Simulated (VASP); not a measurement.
# Which magnetic order does MnSb take?, part 2 of 3

Is MnSb a ferromagnet or an antiferromagnet at this level? The start is a cell from a database of measured crystal structures.

VASP 6.6.1, plane waves and PAW; the level of theory is named at each step.

Still holding for the runs below: The magnetic state follows from one typed start and may not be the lowest.

So far, largest spin moment in the PAW sphere (μB): step 2 (magnetic order, 4 atoms, start order ferro, PBE, from parallel moments) 3.37; step 3 (magnetic order, 4 atoms, start order antiferro, PBE, from moments of both signs) 3.29.

The database entry behind the starting cell differs from later determinations by our own check (a about 0.5 % long), so it need not match the best structure at ambient conditions.

### 4. Magnetic order, 8 atoms, start order antiferro q=(0,1/2,0)

Level of this step: PBE, spin-polarised, from moments of both signs; plane waves and PAW (Mn_pv, Sb) (VASP).

System of this step: MnSb. The structure is hexagonal, space group P6_3/mmc (No. 194). Conventional cell: a = 4.150 Å, b = 4.150 Å, c = 5.780 Å, α = 90.00°, β = 90.00°, γ = 120.00°. Nearest to Mn lie 6 Sb at 2.80 Å and 2 Mn at 2.89 Å. Nearest to Sb lie 6 Mn at 2.80 Å. Farther neighbours are not listed.

Contents of INCAR:

```
SYSTEM = MnSb
PREC = Accurate
ENCUT = 350
EDIFF = 1E-06
NELM = 150
ISMEAR = -1
SIGMA = 0.15
LREAL = .FALSE.
ALGO = Normal
GGA = PE
NBANDS = 50
ISPIN = 2
MAGMOM = 3.5 -3.5 3.5 -3.5 0 0 0 0
LASPH = .TRUE.
LMAXMIX = 4
LORBIT = 11
LWAVE = .FALSE.
LCHARG = .FALSE.
KPAR = 4
AMIX = 0.2
BMIX = 1E-04
AMIX_MAG = 0.8
BMIX_MAG = 1E-04
```

Contents of POSCAR:

```
MnSb
1.0
    4.1500000000      0.0000000000      0.0000000000
   -4.1500000000      7.1880108514      0.0000000000
    0.0000000000      0.0000000000      5.7800000000
Mn Sb
4 4
Direct
    0.0000000000      0.0000000000      0.0000000000
    0.0000000000      0.5000000000      0.0000000000
    0.0000000000      0.0000000000      0.5000000000
    0.0000000000      0.5000000000      0.5000000000
    0.3333333333      0.3333333334      0.2500000000
    0.3333333333      0.8333333333      0.2500000000
    0.6666666667      0.1666666666      0.7500000000
    0.6666666667      0.6666666666      0.7500000000
```

Contents of KPOINTS:

```
Automatic mesh
0
Gamma
12 6 8
0 0 0
```

PAW data sets: Mn_pv and Sb (PBE family, release 64).

Run with:

```console
> mpirun -np 4 vasp_std
```

What it wrote:

```text
[banner, memory and clock lines left out]
running    4 mpi-ranks, on    1 nodes
[...]
LDA part: xc-table for (Slater+PW92), standard interpolation
 POSCAR, INCAR and KPOINTS ok, starting setup
[...]
entering main loop
       N       E                     dE             d eps       ncg     rms          rms(c)
DAV:   1     0.592553853490E+03    0.59255E+03   -0.30782E+04 29328   0.110E+03
DAV:   2    -0.111699724896E+02   -0.60372E+03   -0.57588E+03 27528   0.352E+02
DAV:   3    -0.547901551745E+02   -0.43620E+02   -0.41888E+02 29874   0.104E+02
DAV:   4    -0.561780546712E+02   -0.13879E+01   -0.13782E+01 28482   0.169E+01
[...]
DAV:  14    -0.524893980770E+02   -0.75175E-05   -0.65435E-05 27036   0.444E-02    0.314E-02
DAV:  15    -0.524893938975E+02    0.41795E-05   -0.13159E-05 26944   0.190E-02    0.136E-02
DAV:  16    -0.524893940947E+02   -0.19719E-06   -0.25107E-06 19356   0.106E-02
   1 F= -.52489394E+02 E0= -.52268519E+02  d E =-.441749E+00  mag=    -0.0000
```

It took 3.2 min on 4 MPI ranks of Intel Xeon 6975P-C (Granite Rapids), shared host; peak memory 3.4 GiB.

From OUTCAR (step 4):

```text
  Total       -5.7677617     -4.8393368     -6.0604812      0.0000000     -0.0000000      0.0000000
  in kB      -53.5961050    -44.9688488    -56.3161601      0.0000000     -0.0000000      0.0000000
  external PRESSURE =     -51.6270380 kB  Pullay stress =       0.0000000 kB

 POSITION                                       TOTAL-FORCE (eV/Angst)
 -----------------------------------------------------------------------------------
      0.00000      0.00000      0.00000        -0.000000      0.000000     -0.000000
     -2.07500      3.59401      0.00000         0.000000      0.000000     -0.000000
      0.00000      0.00000      2.89000         0.000000      0.000000     -0.000000
     -2.07500      3.59401      2.89000         0.000000      0.000000     -0.000000
     -0.00000      2.39600      1.44500         0.000000      0.062497     -0.000000
     -2.07500      5.99001      1.44500         0.000000      0.062497      0.000000
      2.07500      1.19800      4.33500        -0.000000     -0.062497      0.000000
      0.00000      4.79201      4.33500        -0.000000     -0.062497     -0.000000
 -----------------------------------------------------------------------------------
    total drift:                               -0.000000      0.000000      0.000000

  FREE ENERGIE OF THE ION-ELECTRON SYSTEM (eV)
  ---------------------------------------------------
  free  energy   TOTEN  =       -52.4893940947 eV

  energy  without entropy=      -52.0476448117  energy(sigma->0) =      -52.26851945

 magnetization (x)
# of ion       s       p       d       tot
------------------------------------------
    1        0.021   0.021   3.165   3.208
    2       -0.021  -0.021  -3.165  -3.208
    3        0.021   0.021   3.165   3.208
    4       -0.021  -0.021  -3.165  -3.208
    5       -0.004   0.039  -0.001   0.034
    6        0.004  -0.039   0.001  -0.034
    7        0.004  -0.039   0.001  -0.034
    8       -0.004   0.039  -0.001   0.034
--------------------------------------------------
tot          0.000   0.000  -0.000  -0.000

[... 3 further parts left out ...]
[key lines of the parts left out:]
E-fermi :   7.5499
```

The largest moment at the end is 3.21 μB, and the moments of the cell sum to 0.00 μB.

### 5. Magnetic order, 8 atoms, start order antiferro q=(0,1/2,0) (run 2)

Edit INCAR of step 4 so:

```diff
@@ -12,3 +12,3 @@
 ISPIN = 2
-MAGMOM = 3.5 -3.5 3.5 -3.5 0 0 0 0
+MAGMOM = 3.5 -3.5 -3.5 3.5 0 0 0 0
 LASPH = .TRUE.
```

POSCAR is that of step 4.

KPOINTS is that of step 4.

Run with:

```console
> mpirun -np 4 vasp_std
```

What it wrote:

```text
[... set-up lines as in an earlier step ...]
 entering main loop
       N       E                     dE             d eps       ncg     rms          rms(c)
DAV:   1     0.592469158682E+03    0.59247E+03   -0.30778E+04 29304   0.110E+03
DAV:   2    -0.110644765612E+02   -0.60353E+03   -0.57593E+03 27486   0.352E+02
DAV:   3    -0.549545546230E+02   -0.43890E+02   -0.42071E+02 29820   0.104E+02
DAV:   4    -0.563503674030E+02   -0.13958E+01   -0.13871E+01 28456   0.169E+01
[...]
DAV:  13    -0.524658391206E+02   -0.14613E-04   -0.13320E-04 27736   0.745E-02    0.384E-02
DAV:  14    -0.524658430225E+02   -0.39019E-05   -0.39412E-05 26426   0.441E-02    0.224E-02
DAV:  15    -0.524658422545E+02    0.76801E-06   -0.67804E-06 24446   0.132E-02
   1 F= -.52465842E+02 E0= -.52246501E+02  d E =-.438683E+00  mag=     0.0000
```

Wall time 2.7 min (4 MPI ranks); peak memory 3.3 GiB.

From OUTCAR (step 5):

```text
  Total       -3.5431943     -2.0285800     -4.0792498      0.0000000     -0.0000000      0.0000000
  in kB      -32.9246289    -18.8502914    -37.9058486      0.0000000     -0.0000000      0.0000000
  external PRESSURE =     -29.8935896 kB  Pullay stress =       0.0000000 kB

 POSITION                                       TOTAL-FORCE (eV/Angst)
 -----------------------------------------------------------------------------------
      0.00000      0.00000      0.00000        -0.000000     -0.000000      0.000000
     -2.07500      3.59401      0.00000         0.000000     -0.000000      0.000000
      0.00000      0.00000      2.89000         0.000000     -0.000000      0.000000
     -2.07500      3.59401      2.89000        -0.000000     -0.000000      0.000000
     -0.00000      2.39600      1.44500         0.000000     -0.174945      0.000000
     -2.07500      5.99001      1.44500         0.000000     -0.174945     -0.000000
      2.07500      1.19800      4.33500        -0.000000      0.174945      0.000000
      0.00000      4.79201      4.33500        -0.000000      0.174945      0.000000
 -----------------------------------------------------------------------------------
    total drift:                               -0.000000      0.000000      0.000000

  FREE ENERGIE OF THE ION-ELECTRON SYSTEM (eV)
  ---------------------------------------------------
  free  energy   TOTEN  =       -52.4658422545 eV

  energy  without entropy=      -52.0271590917  energy(sigma->0) =      -52.24650067

 magnetization (x)
# of ion       s       p       d       tot
------------------------------------------
    1        0.037   0.027   3.274   3.337
    2       -0.037  -0.027  -3.274  -3.337
    3       -0.037  -0.027  -3.274  -3.337
    4        0.037   0.027   3.274   3.337
    5        0.000   0.000   0.000   0.000
    6        0.000   0.000   0.000   0.000
    7        0.000   0.000   0.000   0.000
    8        0.000   0.000   0.000   0.000
--------------------------------------------------
tot         -0.000   0.000   0.000  -0.000

[... 2 parts as in an earlier step ...]

[... 1 further part left out ...]
[key lines of the parts left out:]
E-fermi :   7.6397
```

Spin moment in the PAW sphere by atom:

| atom | spin moment in the PAW sphere (μB) |
| --- | --- |
| Mn1 | 3.34 |
| Mn2 | -3.34 |
| Mn3 | -3.34 |
| Mn4 | 3.34 |
| Sb5 | 0.00 |
| Sb6 | 0.00 |
| Sb7 | 0.00 |
| Sb8 | 0.00 |

The largest moment at the end is 3.34 μB, and the moments of the cell sum to 0.00 μB.

### 6. Magnetic order, 8 atoms, start order antiferro q=(0,1/2,1/2)

Edit INCAR of step 5 so:

```diff
@@ -12,3 +12,3 @@
 ISPIN = 2
-MAGMOM = 3.5 -3.5 -3.5 3.5 0 0 0 0
+MAGMOM = 3.5 -3.5 3.5 -3.5 0 0 0 0
 LASPH = .TRUE.
```

Contents of POSCAR:

```
MnSb
1.0
    4.1500000000      0.0000000000      0.0000000000
   -4.1500000000      7.1880108514      0.0000000000
   -2.0750000000      3.5940054257      5.7800000000
Mn Sb
4 4
Direct
    0.0000000000      0.0000000000      0.0000000000
    0.0000000000      0.5000000000      0.0000000000
    0.0000000000      0.7500000000      0.5000000000
    0.0000000000      0.2500000000      0.5000000000
    0.3333333333      0.2083333333      0.2500000000
    0.3333333333      0.7083333333      0.2500000000
    0.6666666667      0.7916666666      0.7500000000
    0.6666666667      0.2916666666      0.7500000000
```

Contents of KPOINTS:

```
Automatic mesh
0
Gamma
14 7 14
0 0 0
```

Run with:

```console
> mpirun -np 4 vasp_std
```

What it wrote:

```text
[... set-up lines as in an earlier step ...]
 entering main loop
       N       E                     dE             d eps       ncg     rms          rms(c)
DAV:   1     0.593852174313E+03    0.59385E+03   -0.30787E+04 53464   0.110E+03
DAV:   2    -0.110623718377E+02   -0.60491E+03   -0.57677E+03 50174   0.352E+02
DAV:   3    -0.548607481225E+02   -0.43798E+02   -0.42058E+02 54316   0.104E+02
DAV:   4    -0.562571179168E+02   -0.13964E+01   -0.13876E+01 52116   0.170E+01
[...]
DAV:  14    -0.524266608755E+02   -0.40660E-05   -0.67483E-05 50062   0.459E-02    0.268E-02
DAV:  15    -0.524266587051E+02    0.21704E-05   -0.10272E-05 46038   0.201E-02    0.131E-02
DAV:  16    -0.524266593805E+02   -0.67548E-06   -0.29715E-06 38308   0.132E-02
   1 F= -.52426659E+02 E0= -.52186445E+02  d E =-.480430E+00  mag=     0.0000
```

Run time: 6.2 min. Hardware: 4 MPI ranks; peak memory 5.5 GiB.

Parts of OUTCAR (step 6):

```text
  Total       -4.2857590     -3.6346524     -4.8778624      0.0000000      0.0000000      0.0000000
  in kB      -39.8248059    -33.7744906    -45.3268426      0.0000000      0.0000000      0.0000000
  external PRESSURE =     -39.6420463 kB  Pullay stress =       0.0000000 kB

 POSITION                                       TOTAL-FORCE (eV/Angst)
 -----------------------------------------------------------------------------------
      0.00000      0.00000      0.00000         0.000000     -0.107459     -0.053361
     -2.07500      3.59401      0.00000         0.000000     -0.107459     -0.053361
     -4.15000      7.18801      2.89000         0.000000     -0.107459      0.053361
     -2.07500      3.59401      2.89000         0.000000     -0.107459      0.053361
     -0.00000      2.39600      1.44500        -0.000000      0.031204      0.000000
     -2.07500      5.99001      1.44500        -0.000000      0.031204      0.000000
     -2.07500      8.38601      4.33500        -0.000000      0.183714      0.000000
      0.00000      4.79201      4.33500        -0.000000      0.183714      0.000000
 -----------------------------------------------------------------------------------
    total drift:                                0.000001     -0.000242      0.000001

  FREE ENERGIE OF THE ION-ELECTRON SYSTEM (eV)
  ---------------------------------------------------
  free  energy   TOTEN  =       -52.4266593805 eV

  energy  without entropy=      -51.9462296894  energy(sigma->0) =      -52.18644453

 magnetization (x)
# of ion       s       p       d       tot
------------------------------------------
    1        0.028   0.022   3.216   3.266
    2       -0.028  -0.022  -3.216  -3.266
    3        0.028   0.022   3.216   3.266
    4       -0.028  -0.022  -3.216  -3.266
    5        0.000   0.038  -0.002   0.037
    6       -0.000  -0.038   0.002  -0.037
    7        0.000   0.000   0.000   0.000
    8        0.000   0.000   0.000   0.000
--------------------------------------------------
tot          0.000   0.000   0.000   0.000

[... 3 further parts left out ...]
[key lines of the parts left out:]
E-fermi :   7.5731
```

Spin moment in the PAW sphere by atom:

| atom | spin moment in the PAW sphere (μB) |
| --- | --- |
| Mn1 | 3.27 |
| Mn2 | -3.27 |
| Mn3 | 3.27 |
| Mn4 | -3.27 |
| Sb5 | 0.04 |
| Sb6 | -0.04 |
| Sb7 | 0.00 |
| Sb8 | 0.00 |

The largest moment at the end is 3.27 μB, and the moments of the cell sum to 0.00 μB.

### 7. Magnetic order, 8 atoms, start order antiferro q=(0,0,1/2)

INCAR is that of step 6.

Contents of POSCAR:

```
MnSb
1.0
    4.1500000000      0.0000000000      0.0000000000
   -2.0750000000      3.5940054257      0.0000000000
    0.0000000000      0.0000000000     11.5600000000
Mn Sb
4 4
Direct
    0.0000000000      0.0000000000      0.0000000000
    0.0000000000      0.0000000000      0.5000000000
    0.0000000000      0.0000000000      0.2500000000
    0.0000000000      0.0000000000      0.7500000000
    0.3333333333      0.6666666667      0.1250000000
    0.3333333333      0.6666666667      0.6250000000
    0.6666666667      0.3333333333      0.3750000000
    0.6666666667      0.3333333333      0.8750000000
```

Contents of KPOINTS:

```
Automatic mesh
0
Gamma
12 12 4
0 0 0
```

Run with:

```console
> mpirun -np 4 vasp_std
```

What it wrote:

```text
[... set-up lines as in an earlier step ...]
 entering main loop
       N       E                     dE             d eps       ncg     rms          rms(c)
DAV:   1     0.593000776042E+03    0.59300E+03   -0.30791E+04 13328   0.109E+03
DAV:   2    -0.114991030652E+02   -0.60450E+03   -0.57641E+03 12460   0.352E+02
DAV:   3    -0.551365564700E+02   -0.43637E+02   -0.41862E+02 13470   0.104E+02
DAV:   4    -0.565455917886E+02   -0.14090E+01   -0.13996E+01 13060   0.170E+01
[...]
DAV:  16    -0.526561332791E+02    0.10158E-05   -0.15990E-06  7102   0.745E-03    0.587E-03
DAV:  17    -0.526561350939E+02   -0.18148E-05   -0.58751E-07  6096   0.413E-03    0.301E-03
DAV:  18    -0.526561350378E+02    0.56141E-07   -0.21952E-07  6012   0.207E-03
   1 F= -.52656135E+02 E0= -.52442899E+02  d E =-.426473E+00  mag=    -0.0000
```

Wall time 1.7 min (4 MPI ranks); peak memory 2 GiB; 6.5 min of CPU time.

OUTCAR, selected parts (step 7):

```text
  Total       -4.3355083     -4.3355083     -5.5289894      0.0000000     -0.0000000      0.0000000
  in kB      -40.2870938    -40.2870938    -51.3773482      0.0000000     -0.0000000      0.0000000
  external PRESSURE =     -43.9838453 kB  Pullay stress =       0.0000000 kB

 POSITION                                       TOTAL-FORCE (eV/Angst)
 -----------------------------------------------------------------------------------
      0.00000      0.00000      0.00000         0.000000     -0.000000     -0.157169
      0.00000      0.00000      5.78000         0.000000     -0.000000     -0.157169
      0.00000      0.00000      2.89000         0.000000     -0.000000      0.157169
      0.00000      0.00000      8.67000         0.000000     -0.000000      0.157169
     -0.00000      2.39600      1.44500        -0.000000      0.000000     -0.000000
     -0.00000      2.39600      7.22500        -0.000000      0.000000     -0.000000
      2.07500      1.19800      4.33500        -0.000000     -0.000000     -0.000000
      2.07500      1.19800     10.11500        -0.000000     -0.000000     -0.000000
 -----------------------------------------------------------------------------------
    total drift:                                0.000000     -0.000000      0.000000

  FREE ENERGIE OF THE ION-ELECTRON SYSTEM (eV)
  ---------------------------------------------------
  free  energy   TOTEN  =       -52.6561350378 eV

  energy  without entropy=      -52.2296622892  energy(sigma->0) =      -52.44289866

 magnetization (x)
# of ion       s       p       d       tot
------------------------------------------
    1        0.039   0.035   3.232   3.307
    2       -0.039  -0.035  -3.232  -3.307
    3        0.039   0.035   3.232   3.307
    4       -0.039  -0.035  -3.232  -3.307
    5        0.011  -0.141   0.005  -0.125
    6       -0.011   0.141  -0.005   0.125
    7        0.000   0.000   0.000   0.000
    8        0.000   0.000   0.000   0.000
--------------------------------------------------
tot         -0.000   0.000   0.000  -0.000

[... 3 further parts left out ...]
[key lines of the parts left out:]
E-fermi :   7.6596
```

The largest moment at the end is 3.31 μB, and the moments of the cell sum to 0.00 μB.

[end of part 2 of 3]

[Lines on the potential files, build, host, timing and source positions are cut from VASP's logs without a mark.]

[Logs are printed without paths, hosts, clocks, repeated set-up lines and the standing remarks that a program may print on its own settings, such as how far it seeks lower states.]

[Hosts, paths, dates, database ids (printed as entryN), source tags and the programs' standing remarks are cut or masked in the printed files.]

[Runs that stopped without an error message from VASP are left out.]

[In band tables of VASP the shares of atoms and orbitals are scaled to a sum of 1 inside the atoms' spheres.]
